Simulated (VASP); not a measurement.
# Cs3GaCl6 (Imm2) in VASP: single point with PBEsol

Aim: the single point of Cs3GaCl6 with PBEsol.

All numbers are computed with VASP 6.6.1; they aren't measurements. Logs are shortened: lines on timing, memory, paths and dates and some standing lists are left out, and cuts for length are marked.

## Step 1: The cell of the first run

Symmetry: Imm2, No. 44, orthorhombic system. Conventional cell: a = 7.823 Å, b = 11.064 Å, c = 7.823 Å, α = 90.00°, β = 90.00°, γ = 90.00°. Within 5.1 Å of Cs (site symmetry m) lie 12 Cl at 3.91 to 3.96 Å and 4 Ga at 4.75 to 4.83 Å and 4 Cs at 4.78 to 4.80 Å. Cs (site symmetry mm2) has 6 Cl at 3.15 to 3.19 Å within 4.1 Å. Within 3.1 Å of Ga (site symmetry mm2) lie 6 Cl at 2.34 to 2.39 Å. Within 3.2 Å of Cl (site symmetry m) lie 1 Ga at 2.34 Å and 1 Cs at 3.15 Å. Within 3.4 Å of Cl (site symmetry m) lie 1 Ga at 2.37 Å and 1 Cs at 3.17 Å and 4 Cl at 3.32 to 3.37 Å. Within 3.4 Å of Cl (site symmetry m) lie 1 Ga at 2.39 Å and 1 Cs at 3.19 Å and 4 Cl at 3.30 to 3.34 Å.

## Step 2: Single point, PBEsol (atoms displaced along a vibrational mode)

Contents of INCAR:

```
PREC = Accurate
ENCUT = 520
EDIFF = 1E-6
ISMEAR = 0
SIGMA = 0.05
LREAL = False
LASPH = True
NELM = 100
ALGO = Normal
ISIF = 2
LWAVE = False
LCHARG = False
GGA = PS
NBANDS = 52
```

Contents of KPOINTS:

```
regular mesh
0
Gamma
  4 4 4
```

Contents of POSCAR:

```
Cs3GaCl6
1.0
    0.0000000000      5.5319423093      5.5319423093
    5.5319423093      0.0000000000      5.5319423093
    5.5319423093      5.5319423093      0.0000000000
Cs Ga Cl
3 1 6
Direct
    0.7500000000      0.7500000000      0.7499412016
    0.2500000000      0.2500000000      0.2499412016
    0.5000000000      0.5000000000      0.4986630191
    0.0000000000      0.0000000000      0.0063911258
    0.7834476949      0.2165523051      0.2134539449
    0.2136839408      0.2136839408      0.7832176990
    0.2108155765      0.7891844235      0.7860860633
    0.2165523051      0.7834476949      0.2134539449
    0.7891844235      0.2108155765      0.7860860633
    0.7863160592      0.7863160592      0.2105855806
```

Potentials or basis: VASP PAW PBE potentials, release 64 (Cs_sv, Ga_d, Cl).

Command:

```console
cat potpaw_PBE.64/Cs_sv/POTCAR potpaw_PBE.64/Ga_d/POTCAR potpaw_PBE.64/Cl/POTCAR > POTCAR
mpirun -np 1 vasp_std > vasp.out
```

OUTCAR:

```text
PREC = Accurate
   ENCUT = 520
   EDIFF = 1E-6
   ISMEAR = 0
   LREAL = False
   LASPH = True
   NELM = 100
   ISIF = 2
   GGA = PS

 ion  position               nearest neighbor table
   1  0.750  0.750  0.750-
   2  0.250  0.250  0.250-
   3  0.500  0.500  0.499-
   4  0.000  0.000  0.006-   5 2.34   8 2.34   6 2.37  10 2.37   9 2.39   7 2.39
   5  0.783  0.217  0.213-   4 2.34
   6  0.214  0.214  0.783-   4 2.37
   7  0.211  0.789  0.786-   4 2.39
   8  0.217  0.783  0.213-   4 2.34
   9  0.789  0.211  0.786-   4 2.39
  10  0.786  0.786  0.211-   4 2.37

  LATTYP: Found a face centered cubic cell.
 ALAT       =    11.0638846186

  Lattice vectors:

 A1 = (   0.0000000000,   5.5319423093,   5.5319423093)
 A2 = (   5.5319423093,   0.0000000000,   5.5319423093)
 A3 = (   5.5319423093,   5.5319423093,   0.0000000000)

Analysis of symmetry for initial positions (statically):
=====================================================================
 Subroutine PRICEL returns:
 Original cell was already a primitive cell.

 Routine SETGRP: Setting up the symmetry group for a
 face centered cubic supercell.

 Subroutine GETGRP returns: Found  4 space group operations
 (whereof  4 operations were pure point group operations)
 out of a pool of 48 trial point group operations.

The static configuration has the point symmetry C_2v.

Analysis of symmetry for dynamics (positions and initial velocities):
=====================================================================
 Subroutine PRICEL returns:
 Original cell was already a primitive cell.

 Routine SETGRP: Setting up the symmetry group for a
 face centered cubic supercell.

 Subroutine GETGRP returns: Found  4 space group operations
 (whereof  4 operations were pure point group operations)
 out of a pool of 48 trial point group operations.

The dynamic configuration has the point symmetry C_2v.

 Subroutine INISYM returns: Found  4 space group operations
 (whereof  4 operations are pure point group operations),
 and found     1 'primitive' translations

[... 102 lines left out ...]
   NELM   =    100;   NELMIN=  2; NELMDL= -5     # of ELM steps
   EDIFF  = 0.1E-05   stopping-criterion for ELM
   LREAL  =      F    real-space projection
   EDIFFG = 0.1E-04   stopping-criterion for IOM
   NSW    =      0    number of steps for IOM
   IBRION =     -1    ionic relax: 0-MD 1-quasi-New 2-CG
   NFREE  =      0    steps in history (QN), initial steepest desc. (CG)
   ISIF   =      2    stress and relaxation
   ISYM   =      2    0-nonsym 1-usesym 2-fastsym
   POTIM  = 0.5000    time-step for ionic-motion
   TEBEG  =    0.0;   TEEND  =   0.0 temperature during run
   PSTRESS=    0.0 pullay stress
   NELECT =      82.0000    total number of electrons
   NUPDOWN=      -1.0000    fix difference up-down
   EMIN   =  10.00;   EMAX   =-10.00  energy-range for DOS
   EFERMI =   0.00;   METHOD = LEGACY
   ISMEAR =     0;   SIGMA  =   0.05  broadening in eV -4-tet -1-fermi 0-gaus
   EFERMI_NEDOS =   21; number of points for ismear=-14 and -15
   IALGO  =     38    algorithm
   IMIX   =      4    mixing-type and parameters
     AMIX     =   0.40;   BMIX     =  1.00
     AMIX_MAG =   1.60;   BMIX_MAG =  1.00
  volume/ion in A,a.u.               =      33.86       228.49
  Fermi-wavevector in a.u.,A,eV,Ry     =   1.020450  1.928371 14.167999  1.041319
  Thomas-Fermi vector in A             =   2.154020
   LORBIT       =      0    0 simple, 1 ext, 2 COOP (PROOUT), +10 PAW based schemes
   GGA     = PS    functional components
   LHFCALC =     F    Hartree Fock is set to
   AEXX    =    0.0000 exact exchange contribution
   IVDW    =     0    specifies the selected vdW correction
   LEPSILON=     F    determine dielectric tensor
   LRPA    =     F    only Hartree local field effects (RPA)
 non-spin polarized calculation
 Gauss-broadening in eV      SIGMA  =   0.05
  energy-cutoff  :      520.00
  volume of cell :      338.58
 maximum number of plane-waves:      9185
 NGX is ok and might be reduce to    60
   NGX = 29   NGY = 29   NGZ = 29

 number of electron      82.0000001 magnetization

 Free energy of the ion-electron system (eV)
  ---------------------------------------------------
  ext. energy  EPLUGINS =         0.00000000
  ---------------------------------------------------
  free energy    TOTEN  =       -34.57855631 eV

  energy without entropy =      -34.57855631  energy(sigma->0) =      -34.57855631

 E-fermi :  -0.3348     XC(G=0):  -8.0076

 val. band max:       -0.5690343405   @ k =   0.0000   0.0000   0.0000
 cond. band min:       3.1319229262   @ k =   0.0000   0.0000   0.0000
 fundamental gap:      3.7009572667
 Fermi energy:        -0.3348134876

 k-point     1 :       0.0000    0.0000    0.0000
  band No.  band energies     occupation
      1     -20.0936      2.00000
      2     -20.0858      2.00000
      3     -19.6022      2.00000
      4     -14.2420      2.00000
      5     -14.2317      2.00000
      6     -14.1872      2.00000
[... 979 lines left out ...]
     51       6.7734      0.00000
     52       7.2940      0.00000

------------------------ aborting loop because EDIFF is reached ----------------------------------------

  FORCE on cell =-STRESS in cart. coord.  units (eV):
  Direction    XX          YY          ZZ          XY          YZ          ZX
  --------------------------------------------------------------------------------------
  -------------------------------------------------------------------------------------
  Total        0.0127478      0.0127478     -0.0152293     -0.0176627      0.0000000      0.0000000
  in kB        0.0603231      0.0603231     -0.0720655     -0.0835803      0.0000000      0.0000000
  external PRESSURE =       0.0161936 kB  Pullay stress =       0.0000000 kB

 VOLUME and BASIS-vectors are now :
 -----------------------------------------------------------------------------
  energy-cutoff  :      520.00
  volume of cell :      338.58
      direct lattice vectors                 reciprocal lattice vectors
     0.000000000  5.531942309  5.531942309    -0.090384167  0.090384167  0.090384167
     5.531942309  0.000000000  5.531942309     0.090384167 -0.090384167  0.090384167
     5.531942309  5.531942309  0.000000000     0.090384167  0.090384167 -0.090384167

 POSITION                                       TOTAL-FORCE (eV/Angst)
 -----------------------------------------------------------------------------------
      8.29759      8.29759      8.29791         0.004360      0.004360      0.000193
      2.76565      2.76565      2.76597         0.004360      0.004360     -0.000193
      5.52455      5.52455      5.53194         0.105900      0.105900      0.000000
      0.03536      0.03536      0.00000        -0.257665     -0.257665      0.000000
      2.37877      5.51480      5.53194        -0.065445      0.062425      0.000000
      5.51480      5.51480      2.36417         0.064623      0.064623     -0.013484
      8.71431      5.51480      5.53194        -0.049832      0.066652      0.000000
      5.51480      2.37877      5.53194         0.062425     -0.065445      0.000000
      5.51480      8.71431      5.53194         0.066652     -0.049832      0.000000
      5.51480      5.51480      8.69971         0.064623      0.064623      0.013484
 -----------------------------------------------------------------------------------
    total drift:                                0.000326      0.000326     -0.000003

  FREE ENERGIE OF THE ION-ELECTRON SYSTEM (eV)
  ---------------------------------------------------
  free  energy   TOTEN  =       -34.5785563107 eV

  energy  without entropy=      -34.5785563107  energy(sigma->0) =      -34.57855631
```

OSZICAR:

```text
N       E                     dE             d eps       ncg     rms          rms(c)
DAV:   1     0.752694472735E+03    0.75269E+03   -0.33897E+04  1960   0.148E+03
DAV:   2     0.761250031027E+02   -0.67657E+03   -0.64349E+03  2392   0.310E+02
DAV:   3    -0.307668571433E+02   -0.10689E+03   -0.10588E+03  2068   0.140E+02
DAV:   4    -0.357723140885E+02   -0.50055E+01   -0.49787E+01  2480   0.343E+01
DAV:   5    -0.359061187872E+02   -0.13380E+00   -0.13362E+00  2372   0.509E+00    0.793E+00
DAV:   6    -0.346820481971E+02    0.12241E+01   -0.25701E+00  2904   0.141E+01    0.577E+00
DAV:   7    -0.345624939385E+02    0.11955E+00   -0.89654E-01  2804   0.549E+00    0.252E+00
DAV:   8    -0.345730526056E+02   -0.10559E-01   -0.15490E-01  2716   0.320E+00    0.584E-01
DAV:   9    -0.345762391925E+02   -0.31866E-02   -0.22253E-02  2676   0.211E+00    0.181E-01
DAV:  10    -0.345777891700E+02   -0.15500E-02   -0.59602E-03  2284   0.411E-01    0.110E-01
DAV:  11    -0.345785345346E+02   -0.74536E-03   -0.18025E-03  2068   0.258E-01    0.287E-02
DAV:  12    -0.345785477962E+02   -0.13262E-04   -0.18057E-04  2564   0.101E-01    0.204E-02
DAV:  13    -0.345785535267E+02   -0.57304E-05   -0.20660E-05  2608   0.238E-02    0.972E-03
DAV:  14    -0.345785556716E+02   -0.21449E-05   -0.35114E-06  1864   0.184E-02    0.376E-03
DAV:  15    -0.345785563107E+02   -0.63912E-06   -0.12580E-06  1640   0.534E-03
   1 F= -.34578556E+02 E0= -.34578556E+02  d E =-.216403E-12
```

It took 4 min on 1 thread of Intel Xeon 6975P-C (Granite Rapids), shared host; peak memory 0.63 GiB.

Results:

```yaml
Free_energy: -34.5786 eV
Pressure: 0.0 GPa
Largest_force: 0.364 eV/Å
Band_gap_on_the_k_mesh: 3.70 eV
```

Forces in eV/Å, atoms in the order of the input:
```
Cs   0.004  0.004  0.000
Cs   0.004  0.004  0.000
Cs   0.106  0.106  0.000
Ga  -0.258 -0.258  0.000
Cl  -0.065  0.062  0.000
Cl   0.065  0.065 -0.013
Cl  -0.050  0.067  0.000
Cl   0.062 -0.065  0.000
Cl   0.067 -0.050  0.000
Cl   0.065  0.065  0.013
```

Levels at points of the mesh, in eV from the valence-band top:
| k point | band 37 | band 38 | band 39 | band 40 | band 41 | band 42 | band 43 | band 44 | band 45 | band 46 |
| --- | --- | --- | --- | --- | --- | --- | --- | --- | --- | --- |
| (0.00, 0.00, 0.00) | -0.48 | -0.47 | -0.02 | -0.01 | 0.00 | 3.70 | 5.17 | 6.04 | 6.04 | 6.32 |
| (0.50, 0.00, 0.00) | -0.43 | -0.42 | -0.14 | -0.14 | -0.11 | 4.49 | 6.07 | 6.24 | 6.46 | 6.70 |
| (0.00, 0.00, 0.50) | -0.44 | -0.41 | -0.14 | -0.14 | -0.11 | 4.49 | 6.06 | 6.25 | 6.47 | 6.70 |
| (0.50, 0.50, 0.00) | -0.52 | -0.52 | -0.33 | -0.32 | -0.02 | 3.87 | 6.32 | 6.36 | 6.92 | 6.97 |
| (0.00, 0.50, 0.50) | -0.56 | -0.53 | -0.31 | -0.29 | -0.03 | 3.87 | 6.32 | 6.36 | 6.92 | 6.97 |

Caveat: the cell differs from its parent crystal (atoms displaced along a vibrational mode); the PAW data sets were made with another functional, which shifts forces and pressure a little; spin-orbit coupling is left out, which moves the levels of the heavy elements.
